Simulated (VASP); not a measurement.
# Born charge of WS2 (Tungstenite) from moved atoms, part 3 of 3

How much charge moves with an atom of WS2 (Tungstenite)? The cell has space group P6_3/mmc. The start is a cell from a database of measured crystal structures.

VASP 6.6.1, plane waves and PAW; the level of theory is named at each step.

So far. Step 6 (Berry phase, displacement (A) -0.02): At -0.02 Å the ionic and electronic dipoles along x are -7.275 and 0.131 e Å. Step 7 (Berry phase, displacement (A) 0): At the undisplaced site the ionic and electronic dipoles along x are -7.155 and -0.000 e Å.

The database entry behind the starting cell differs from later determinations by our own check (an axis about 1.4 % long against later determinations), so it need not match the best structure at ambient conditions.

### 8. Berry phase, displacement (A) 0.02 (continued)

Level of this step: PBE, no spin polarisation, displaced atoms; plane waves and PAW (W, S) (VASP).

OUTCAR, selected parts (step 8):

```text
  Total        1.2741177      1.2752417      3.5933416     -0.1552476      0.0000000      0.0000000
  in kB       18.6476992     18.6641491     52.5913358     -2.2721688      0.0000000      0.0000000
  external PRESSURE =      29.9677281 kB  Pullay stress =       0.0000000 kB

 POSITION                                       TOTAL-FORCE (eV/Angst)
 -----------------------------------------------------------------------------------
      0.02000      1.83597      3.12500        -0.443131      0.002332      0.000000
      1.59000      0.91799      9.37500         0.000477      0.000004      0.000000
     -0.00000      1.83597      7.82543         0.000607     -0.000010     -0.344387
      1.59000      0.91799      1.57543         0.220720     -0.001157     -0.349726
     -0.00000      1.83597     10.92457         0.000607     -0.000010      0.344387
      1.59000      0.91799      4.67457         0.220720     -0.001157      0.349726
 -----------------------------------------------------------------------------------
    total drift:                                0.000019      0.000007     -0.000000

[... 4 parts as in an earlier step ...]

[... 1 further part left out ...]
[key lines of the parts left out:]
E-fermi :   6.1775
```

At +0.02 Å the ionic and electronic dipoles along x are -7.035 and -0.131 e Å.

### 9. Berry phase, displacement (A) 0.04

The next place on the path.

Input file INCAR:

```
SYSTEM = WS2
PREC = Accurate
ENCUT = 400
EDIFF = 1E-08
NELM = 100
ISMEAR = 0
SIGMA = 0.01
LREAL = .FALSE.
ALGO = Normal
GGA = PE
NBANDS = 24
LASPH = .TRUE.
LWAVE = .FALSE.
LCHARG = .FALSE.
KPAR = 2
LCALCPOL = .TRUE.
DIPOL = 0.125 0.125 0.125
```

Input file POSCAR:

```
WS2
1.0
    3.1800000000      0.0000000000      0.0000000000
   -1.5900000000      2.7539607840      0.0000000000
    0.0000000000      0.0000000000     12.5000000000
W S
2 4
Direct
    0.3459119497      0.6666666667      0.2500000000
    0.6666666667      0.3333333333      0.7500000000
    0.3333333333      0.6666666667      0.6260344509
    0.6666666667      0.3333333333      0.1260344509
    0.3333333333      0.6666666667      0.8739655491
    0.6666666667      0.3333333333      0.3739655491
```

Input file KPOINTS:

```
Automatic mesh
0
Gamma
15 15 4
0 0 0
```

The projector-augmented-wave data sets are W and S (PBE family, release 64).

On the command line:

```console
$ mpirun -np 2 vasp_std
```

The program printed:

```text
[... set-up lines as in an earlier step ...]
 entering main loop
       N       E                     dE             d eps       ncg     rms          rms(c)
DAV:   1     0.161730633778E+03    0.16173E+03   -0.14052E+04 16272   0.108E+03
DAV:   2    -0.378477938366E+02   -0.19958E+03   -0.19219E+03 22616   0.254E+02
DAV:   3    -0.499534067296E+02   -0.12106E+02   -0.12022E+02 21664   0.629E+01
DAV:   4    -0.502120945074E+02   -0.25869E+00   -0.25814E+00 22144   0.102E+01
[...]
DAV:  15    -0.473491958783E+02   -0.23331E-07   -0.32961E-07 20632   0.343E-03    0.193E-03
DAV:  16    -0.473491961030E+02   -0.22470E-06   -0.10538E-07 23600   0.168E-03    0.161E-03
DAV:  17    -0.473491961009E+02    0.21632E-08   -0.64058E-08 19848   0.144E-03
 p_tot=( -0.718E+01 -0.124E+02 -0.562E+02 )
   1 F= -.47349196E+02 E0= -.47349196E+02  d E =-.142538E-28
```

Elapsed: 10 min, on 2 MPI ranks of AMD EPYC 7R43, shared host; peak memory 1.4 GiB.

From OUTCAR (step 9):

```text
  Total        1.2937095      1.2981608      3.6421751     -0.3109751      0.0000000      0.0000000
  in kB       18.9344406     18.9995877     53.3060516     -4.5513611      0.0000000      0.0000000
  external PRESSURE =      30.4133599 kB  Pullay stress =       0.0000000 kB

 POSITION                                       TOTAL-FORCE (eV/Angst)
 -----------------------------------------------------------------------------------
      0.04000      1.83597      3.12500        -0.885568      0.009322      0.000000
      1.59000      0.91799      9.37500         0.000966      0.000019      0.000000
     -0.00000      1.83597      7.82543         0.001225     -0.000039     -0.344380
      1.59000      0.91799      1.57543         0.441077     -0.004632     -0.365741
     -0.00000      1.83597     10.92457         0.001225     -0.000039      0.344380
      1.59000      0.91799      4.67457         0.441077     -0.004632      0.365741
 -----------------------------------------------------------------------------------
    total drift:                               -0.000030      0.000009     -0.000000

  FREE ENERGIE OF THE ION-ELECTRON SYSTEM (eV)
  ---------------------------------------------------
  free  energy   TOTEN  =       -47.3491961009 eV

  energy  without entropy=      -47.3491961009  energy(sigma->0) =      -47.34919610

[... 2 parts as in an earlier step ...]

[... 1 further part left out ...]
[key lines of the parts left out:]
E-fermi :   6.1532
```

At +0.04 Å the ionic and electronic dipoles along x are -6.915 and -0.263 e Å.

### 10. Summary

This step: Born charge from Berry-phase polarisation, PBE; plane waves and PAW (VASP 6.6.1).

No new run; the numbers come from the runs before.

Numbers from this step:

| Quantity | Value |
| --- | --- |
| Born charge column from the Berry phase | -0.5744, 0, 0 e |
| force constant | 22.14 eV/Å² |
| Born charge column from linear response | -0.5795, 0, 0 e |

The change of polarisation, branches joined, x by displacement:

| displacement (Å) | change of polarisation, branches joined, x (uC/cm²) |
| --- | --- |
| -0.0400 | 0.337 |
| -0.0200 | 0.168 |
| 0.0000 | 0 |
| 0.0200 | -0.168 |
| 0.0400 | -0.336 |

Table of energy above the lowest point by displacement:

| displacement (Å) | energy above the lowest point (meV) |
| --- | --- |
| -0.0400 | 17.7 |
| -0.0200 | 4.43 |
| 0.0000 | 0 |
| 0.0200 | 4.43 |
| 0.0400 | 17.7 |

### 11. Summary of results

```
Born charge column from the Berry phase : -0.57, 0.00, 0.00 e
Born charge column from linear response : -0.58, 0.00, 0.00 e
force constant                          : 22.1 eV/Å²
```

What this shows: The Berry phase gives W1 a Born charge of -0.574 e along x. Linear response gives -0.580 e against -0.574 e, a difference of 0.005 e. The dipole is defined up to a lattice vector times e, so only its changes along the path are used. Charge and force constant come from straight lines through all places from -0.04 to +0.04 Å, so they hold the curvature of the path, and the values at the undisplaced site can differ by some per cent. The force constant is minus the slope of the force on the moved atom, whose periodic images move with it while all else is held. The mesh of the Berry phase wasn't tested for convergence. The run «linear response» had finished but was counted as cut off; its values appear only where a summary holds them. The atoms were relaxed with other settings, and carry forces of up to 0.34 eV/Å in the first static run, at PBE. Not tabulated here, as repeats of values shown or as unfit to read for their mesh, reference level or band range: gaps (relaxation).

[Lines on the potential files, build, host, timing and source positions are cut from VASP's logs without a mark.]

[Logs are printed without paths, hosts, clocks, repeated set-up lines and the standing remarks that a program may print on its own settings, such as how far it seeks lower states.]

[Hosts, paths, dates, database ids (printed as entryN), source tags and the programs' standing remarks are cut or masked in the printed files.]
